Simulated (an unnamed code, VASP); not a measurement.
# Cross-check of TlBiSe2 between VASP and the unnamed code

One calculation is typed for both programs; each brings its own data sets. How far apart do they land? The cell is taken from a series of runs on this material, whose earlier steps may have relaxed, scaled, displaced or heated it; both programs get it as it stands.

Calculated with the unnamed code; plane waves, with VASP 6.6.1 beside it; PBE0.

## 1. Starting point

The structure is trigonal, space group R-3m (No. 166). The conventional cell has a = 4.282 Å, b = 4.282 Å, c = 22.755 Å, α = 90.00°, β = 90.00°, γ = 120.00°. Nearest to Tl lie 6 Se at 3.28 Å. Nearest to Bi lie 6 Se at 2.97 Å. Se has 3 Bi at 2.97 Å and 3 Tl at 3.28 Å nearest. Farther neighbours and most contacts between anions are not listed.

## 2. The unnamed code: single point, PBE0

The unnamed code runs on its PAW soft_1 files.

With cell and atoms fixed, the geometry can't cause a difference; cores, projectors, grids and the points listed under the comparison can.

input.yaml reads:

```yaml
crystal:
  lattice:
    - [2.1411642013, 1.236201728, 7.58498069]
    - [-2.1411642013, 1.236201728, 7.58498069]
    - [0.0, -2.472403456, 7.58498069]
  atoms:
    - { symbol: Tl, position: [0.5, 0.5, 0.5] }
    - { symbol: Bi, position: [0.0, 0.0, 0.0] }
    - { symbol: Se, position: [0.73880363, 0.73880363, 0.73880363] }
    - { symbol: Se, position: [0.26119637, 0.26119637, 0.26119637] }
kpoints:
  mp_grid: { grid: [4, 4, 4] }
  band_path:
    path:
      - [0.0, 0.0, 0.0]
      - [0.5, 0.5, 0.5]
      - [0.81562497, 0.18437503, 0.5]
      - [0.5, -0.18437503, 0.18437503]
      - [0.5, 0.0, 0.0]
      - [0.34218752, -0.34218752, 0.0]
      - [0.65781248, 0.0, 0.34218752]
      - [0.5, 0.0, 0.5]
    npoints: 1
hamiltonian:
  xc: pbe0
  pseudopotentials: { kind: paw, paw: { folder: soft_1 } }
scf:
  occupations: { method: fermi_dirac, width: 0.02 }
  n_extra_bands: 5
output:
  eigenvalues: true
  write_density: true
  write_potential: true
  elf: true
  volumetric_format: npy
```

The run is started by

```sh
> dft run input.yaml --threads 3 --pin off --max-ram 92160MiB --backend cuda --events-out ev --progress --plain --runs-dir out --devices 1 --max-vram 13GiB
```

Numbers of over 12 decimals in the logs are rounded to 6 here.

What it wrote:

```text
basis.fft_grid_basis auto: the FFT boxes are laid along the combinations [[1, -1, 0], [0, 1, 0], [0, -1, 1]] of the cell's own vectors, 4.282, 7.978 and 4.282 Å long. The dense box has 30×54×30 points. Along the cell's own vectors, as sized, it would have 54×54×54, 3.24 times as many. Of the 12 symmetry operations that the crystal satisfies within crystal.symmetry.tolerance (time reversal apart; of a slab, those that [...]
scf.n_extra_bands = 5 over 30 filled bands (N_el = 60.0): the run solves 35 bands
GPUs: using 1 of 1 available (devices: 1).
Engine: dft, x86_64-unknown-linux-gnu
Pseudopotentials: kind: paw
Pseudopotential: Tl, paw, valence charge 13, recommended cutoff 420 eV (normal), soft_1/Tl.paw
Pseudopotential: Bi, paw, valence charge 15, recommended cutoff 420 eV (normal), soft_1/Bi.paw
Pseudopotential: Se, paw, valence charge 16, recommended cutoff 420 eV (normal), soft_1/Se.paw
Functional definition: PBE0
  parameter a = 0.25
  parameter kappa = 0.804
  parameter beta = 0.066725
  exchange = (1 - a)*pbe_x(kappa = kappa, mu = beta*pi^2/3) + a*exact_x
  correlation = pbe_c(beta = beta)
device memory: the entry about to start is reckoned to put 1.7 GiB on a device that reports 53.4 GiB free (of which the cap on the GPU budget leaves the run 13.0 GiB)
GPU FFT provider: cuFFT
GPU libraries: cuBLAS 13.8.2, cuFFT 12.4.0, cuSOLVER 12.3.4
Crystal: 4 atoms, lattice volume = 120.461 Å³
Basis set: ecut = 420 eV, 2347 PW (Γ), FFT grids on a1−a2, a2, −a2+a3
Bands: 35, of which v1, the nominal top of the filled ones, is band 30 counted from 1 (29 counted from 0)
Symmetry: 12 space group operations
Space group: R-3m (ITA 166), of the structure as read, at distance tolerance 4.9e-5 Å
k-points: 13 of 64
Non-local potential: Tl, projectors of the file, l = 0: 2, l = 1: 2, l = 2: 2, l = 3: 1
Non-local potential: Bi, projectors of the file, l = 0: 2, l = 1: 2, l = 2: 2, l = 3: 1
Non-local potential: Se, projectors of the file, l = 0: 2, l = 1: 2, l = 2: 3, l = 3: 1
PAW form: soft (Blöchl's): semilocal exchange-correlation on the pseudo side does not see the compensation charge
PAW frozen core: Tl, regenerated for the run's functional, and the local potential with it (the file was generated under x = pbe(κ = 0.804, μ = 0.219515), c = pbe(β = 0.066725))
PAW frozen core: Bi, regenerated for the run's functional, and the local potential with it (the file was generated under x = pbe(κ = 0.804, μ = 0.219515), c = pbe(β = 0.066725))
PAW frozen core: Se, regenerated for the run's functional, and the local potential with it (the file was generated under x = pbe(κ = 0.804, μ = 0.219515), c = pbe(β = 0.066725))
PAW one-centre angular grid: Tl, 590 points (default); XC on 64 Gauss nodes
PAW one-centre angular grid: Bi, 590 points (default); XC on 64 Gauss nodes
PAW one-centre angular grid: Se, 590 points (default); XC on 64 Gauss nodes
Initial density: superposition of atomic densities (chi_scale 0.1, normalization cell, long waves kept (reshape's long-wave potential 0.28 eV rms))
Initial wavefunctions: pseudopotential atomic-orbital guess
GPU buffer pool allocated for 48600 grid points (all kernels)
GPU transforms: local potential and band sums: pruned to the plane-wave sphere, on 30×54×30
Functional: x = pbe(κ = 0.804, μ = 0.219515), c = pbe(β = 0.066725), warm-up for x = 0.75 pbe(κ = 0.804, μ = 0.219515) + 0.25 exact, c = pbe(β = 0.066725)
SCF iter   1: F=—  HF=-34786.895313 eV  |F-HF|=—  |Δ(HF+E_count)|=         —  Δρ=3.56e-2  dr2=6.01e0  ethr=1.00e-1  ⟨swp⟩=4.0  Hψ=1121  notcnv=0
preconditioner: auto → none  [insulator: Δε(μ)=0.159 eV  Ē_g=11.069 eV  σ=0.020 eV  W_gap=0.67  n_scr=28 (ndim 8)  ℏωp=18.5 eV  f_vac=0.013  D(μ)=1.05/eV (n_scr^D=2)]
SCF iter   2: F=—  HF=-34787.040093 eV  |F-HF|=—  |Δ(HF+E_count)|=   1.45e-1  Δρ=2.50e-2  dr2=6.57e0  ethr=1.00e-2  ⟨swp⟩=6.5  Hψ=1347  notcnv=0  defer=5
iter 3 solved again at ethr=2.28e-4 eV; its pass at ethr=1.00e-2 eV (dr2=1.37e-1 eV) is discarded
SCF iter   3: F=—  HF=-34785.574154 eV  |F-HF|=—  |Δ(HF+E_count)|=    1.47e0  Δρ=1.13e-2  dr2=1.37e-1  ethr=2.28e-4  ⟨swp⟩=4.0  Hψ=2138  notcnv=0  defer=1
SCF iter   4: F=—  HF=-34785.549176 eV  |F-HF|=—  |Δ(HF+E_count)|=   2.50e-2  Δρ=5.82e-3  dr2=2.76e-2  ethr=2.28e-4  ⟨swp⟩=3.2  Hψ=953  notcnv=0  defer=1
SCF iter   5: F=—  HF=-34785.547128 eV  |F-HF|=—  |Δ(HF+E_count)|=   2.05e-3  Δρ=1.07e-3  dr2=1.67e-3  ethr=4.61e-5  ⟨swp⟩=4.0  Hψ=1088  notcnv=0
SCF iter   6: F=—  HF=-34785.547286 eV  |F-HF|=—  |Δ(HF+E_count)|=   1.58e-4  Δρ=2.57e-4  dr2=1.24e-4  ethr=2.78e-6  ⟨swp⟩=4.4  Hψ=1306  notcnv=0  defer=1
SCF iter   7: F=—  HF=-34785.547319 eV  |F-HF|=—  |Δ(HF+E_count)|=   3.29e-5  Δρ=5.79e-5  dr2=1.18e-5  ethr=2.07e-7  ⟨swp⟩=4.1  Hψ=992  notcnv=0
SCF iter   8: F=-34785.547318 eV  HF=-34785.547319 eV  |F-HF|=8.98e-7  |Δ(HF+E_count)|=   6.49e-7  Δρ=2.07e-5  dr2=1.03e-6  ethr=1.96e-8  ⟨swp⟩=3.8  Hψ=1011  notcnv=0
SCF 1 stopped early in 8 iterations: F = -34785.547318 eV  dr2 = 1.03e-6
  greatest PAW one-centre occupation: 1.000 electrons in one spin orbital (limit 2), on the Se atom at site 3 (counted from 0), in its partial waves of l = 2
device memory: the entry about to start is reckoned to put 2.5 GiB on a device that reports 52.8 GiB free (of which the cap on the GPU budget leaves the run 13.0 GiB)
GPU FFT provider: cuFFT
GPU libraries: cuBLAS 13.8.2, cuFFT 12.4.0, cuSOLVER 12.3.4
Initial density: handed on by an earlier stage of this run
Initial wavefunctions: those handed on with the density
GPU buffer pool allocated for 48600 grid points (all kernels)
GPU transforms: local potential and band sums: pruned to the plane-wave sphere, on 30×54×30
Functional: x = 0.75 pbe(κ = 0.804, μ = 0.219515) + 0.25 exact, c = pbe(β = 0.066725)
Exchange kernel: α = 0.2500, full range, Wigner–Seitz truncation, v(0) = 12847.8125 eV·Å³, q-mesh 4×4×4, nearest image of the exchange supercell L = 17.13 Å, pair-density grid 25×54×25, without the augmentation charges, whose exchange is taken in its separable form by FFT convolution over the k-point mesh (the finest that the files' search goes to), smooth part of the exact exchange by density-matrix convolution in up to 4.29 GiB of GPU memory as planned if the GPU has room (build and FFT work areas not counted)
Frozen-core exchange: fock
SCF iter   1: F=—  HF=-34789.124396 eV  |F-HF|=—  |Δ(HF+E_count)|=         —  Δρ=4.81e-3  dr2=3.87e-2  ethr=1.71e-8  ⟨swp⟩=13.2  Hψ=2819  notcnv=0
preconditioner: auto → none  [insulator: Δε(μ)=1.052 eV  Ē_g=12.509 eV  σ=0.020 eV  W_gap=1.00  n_scr=28 (ndim 8)  ℏωp=18.5 eV  f_vac=0.038  D(μ)=0.00/eV (n_scr^D=0)]
SCF iter   2: F=—  HF=-34789.105059 eV  |F-HF|=—  |Δ(HF+E_count)|=   1.93e-2  Δρ=1.71e-3  dr2=4.99e-3  ethr=1.71e-8  ⟨swp⟩=6.5  Hψ=2211  notcnv=0
SCF iter   3: F=—  HF=-34789.125351 eV  |F-HF|=—  |Δ(HF+E_count)|=   2.03e-2  Δρ=1.08e-3  dr2=1.69e-3  ethr=1.71e-8  ⟨swp⟩=6.4  Hψ=2031  notcnv=0
SCF iter   4: F=—  HF=-34789.124824 eV  |F-HF|=—  |Δ(HF+E_count)|=   5.27e-4  Δρ=2.03e-4  dr2=1.60e-4  ethr=1.71e-8  ⟨swp⟩=5.1  Hψ=1628  notcnv=0
SCF iter   5: F=—  HF=-34789.125450 eV  |F-HF|=—  |Δ(HF+E_count)|=   6.26e-4  Δρ=1.70e-4  dr2=6.74e-5  ethr=1.71e-8  ⟨swp⟩=5.4  Hψ=1488  notcnv=0
SCF iter   6: F=-34789.125431 eV  HF=-34789.125432 eV  |F-HF|=2.92e-7  |Δ(HF+E_count)|=   1.81e-5  Δρ=1.55e-5  dr2=7.15e-6  ethr=1.71e-8  ⟨swp⟩=4.0  Hψ=1074  notcnv=0
SCF 2 stopped early in 6 iterations: F = -34789.125431 eV  dr2 = 7.15e-6
hybrid outer 1: dexx = +2.420e-2 eV, tail = 1.10e-4 eV
GPU FFT provider: cuFFT
GPU libraries: cuBLAS 13.8.2, cuFFT 12.4.0, cuSOLVER 12.3.4
GPU buffer pool allocated for 48600 grid points (all kernels)
GPU transforms: local potential and band sums: pruned to the plane-wave sphere, on 30×54×30
Exchange kernel: α = 0.2500, full range, Wigner–Seitz truncation, v(0) = 12847.8125 eV·Å³, q-mesh 4×4×4, nearest image of the exchange supercell L = 17.13 Å, pair-density grid 25×54×25, without the augmentation charges, whose exchange is taken in its separable form by FFT convolution over the k-point mesh (the finest that the files' search goes to), smooth part of the exact exchange by density-matrix convolution in up to 4.29 GiB of GPU memory as planned if the GPU has room (build and FFT work areas not counted)
Frozen-core exchange: fock
SCF iter   1: F=—  HF=-34789.125397 eV  |F-HF|=—  |Δ(HF+E_count)|=         —  Δρ=5.13e-5  dr2=3.82e-6  ethr=9.17e-7  ⟨swp⟩=5.2  Hψ=971  notcnv=0
preconditioner: auto → none  [insulator: Δε(μ)=1.099 eV  Ē_g=12.462 eV  σ=0.020 eV  W_gap=1.00  n_scr=28 (ndim 8)  ℏωp=18.5 eV  f_vac=0.039  D(μ)=0.00/eV (n_scr^D=0)]
SCF iter   2: F=—  HF=-34789.125399 eV  |F-HF|=—  |Δ(HF+E_count)|=   1.85e-6  Δρ=2.63e-5  dr2=1.26e-6  ethr=5.55e-9  ⟨swp⟩=4.0  Hψ=1457  notcnv=0
iter 3 solved again at ethr=5.05e-11 eV; its pass at ethr=1.29e-9 eV (dr2=3.03e-8 eV) is discarded
SCF iter   3: F=—  HF=-34789.125399 eV  |F-HF|=—  |Δ(HF+E_count)|=   2.08e-7  Δρ=8.41e-6  dr2=4.79e-7  ethr=5.05e-11  ⟨swp⟩=4.8  Hψ=2150  notcnv=0  defer=2
SCF iter   4: F=-34789.125400 eV  HF=-34789.125400 eV  |F-HF|=1.43e-8  |Δ(HF+E_count)|=   1.81e-6  Δρ=5.90e-6  dr2=4.89e-8  ethr=5.05e-11  ⟨swp⟩=5.7  Hψ=1708  notcnv=0
SCF 3 converged in 4 iterations: F = -34789.125400 eV  dr2 = 4.89e-8
hybrid outer 2: dexx = +2.385e-6 eV, tail = 1.48e-7 eV, Δε = 5.03e-3 eV (about 2.87e-4 eV left of the loop's levels)
device memory: the entry about to start is reckoned to put 0.7 GiB on a device that reports 43.2 GiB free (of which the cap on the GPU budget leaves the run 13.0 GiB)
NSCF: frozen V_eff on 8 k-points
hybrid SCF converged: 2 outer / 10 inner (+8 warm-up), last move |dexx| = 2.39e-6 eV, tail = 1.48e-7 eV
Stability not checked: this state was not tested for a lower state beside it, because the functional holds exact exchange (a hybrid, or Hartree-Fock), whose exchange loop this test does not read (fock_operator; see scf.lower_state_search)
Free energy (F): -34789.125401 eV
Frozen-core exchange: fock
Harris-Foulkes:  -34789.125401 eV  (|F-HF|=1.43e-8)
Internal energy: -34789.125401 eV  (E = F + TS)
E sigma→0 (E₀):  -34789.125401 eV
Fermi energy:    8.134613 eV
--- Per-component energies (eV) ---
  E_band       = -1071.200473
  E_kinetic    = 735.010535
  E_local      = -7869.949051  (includes V_loc(G=0)·N_el)
  E_nonlocal   = 13.650547
  E_hartree    = 3780.072857
  E_xc         = -392.415543
  E_vxc        = -336.992775  (∫ρ·V_xc dr)
  E_exx        = -223.763349  (= α·E_x^exact, valence–valence)
  E_paw        = -24999.313615  (= ΣΔE_a)
  E_vpaw       = -725.540190  (= ΣTr[D̂ρ^β])
  E_aug_tail   = -0.000571  (compensation charges beyond the density's cutoff)
  E_ewald      = -5830.956369
  E_core_change = -1.460842  (= ΣΔE_core)
  E_smearing   = -0.000000  (= −TS)
  E_closure    = -0.000000  (closes the sum)
  Σ components = -34789.125401   (vs F -34789.125401, Δ=7.28e-12)
--- Band table (eV; the first three rows and the last of 13) ---
  k-point 0: bands = [... 26 lower, 5.2169, 5.9319, 5.9319, 7.5845, 8.6848, 10.2551, 10.2551, 14.0286, ... 1 higher]
  k-point 1: bands = [... 26 lower, 4.9686, 5.7563, 6.0327, 6.5461, 10.4246, 10.6517, 11.2537, 13.0528, ... 1 higher]
  k-point 2: bands = [... 26 lower, 4.4852, 5.0521, 5.2652, 5.5029, 11.0493, 11.6558, 11.8531, 12.9190, ... 1 higher]
  k-point 12: bands = [... 26 lower, 5.7497, 5.8346, 5.8346, 6.7966, 9.8026, 10.5432, 10.5432, 12.2433, ... 1 higher]
```

Run time: 32 s. Hardware: 1 × NVIDIA H100 80GB HBM3 (shared by up to 6 runs) with 3 threads of AMD EPYC 7R13 (Zen 3), shared host; peak memory 1.6 GiB.

Reading the cycles: dr2 is the Hartree energy of the density residual (eV), the measure of convergence; HF is the Harris–Foulkes estimate of the energy, which meets the free energy F at convergence.

(Continued in part 2 of 2.)

[Lines on the potential files, build, host, timing and source positions are cut from VASP's logs without a mark.]

[Logs are printed without paths, hosts, clocks, repeated set-up lines and the standing remarks that a program may print on its own settings, such as how far it seeks lower states.]

[Hosts, paths, dates, database ids (printed as entryN), source tags and the programs' standing remarks are cut or masked in the printed files.]

[VASP runs that did not converge can be left out without a line of their own.]
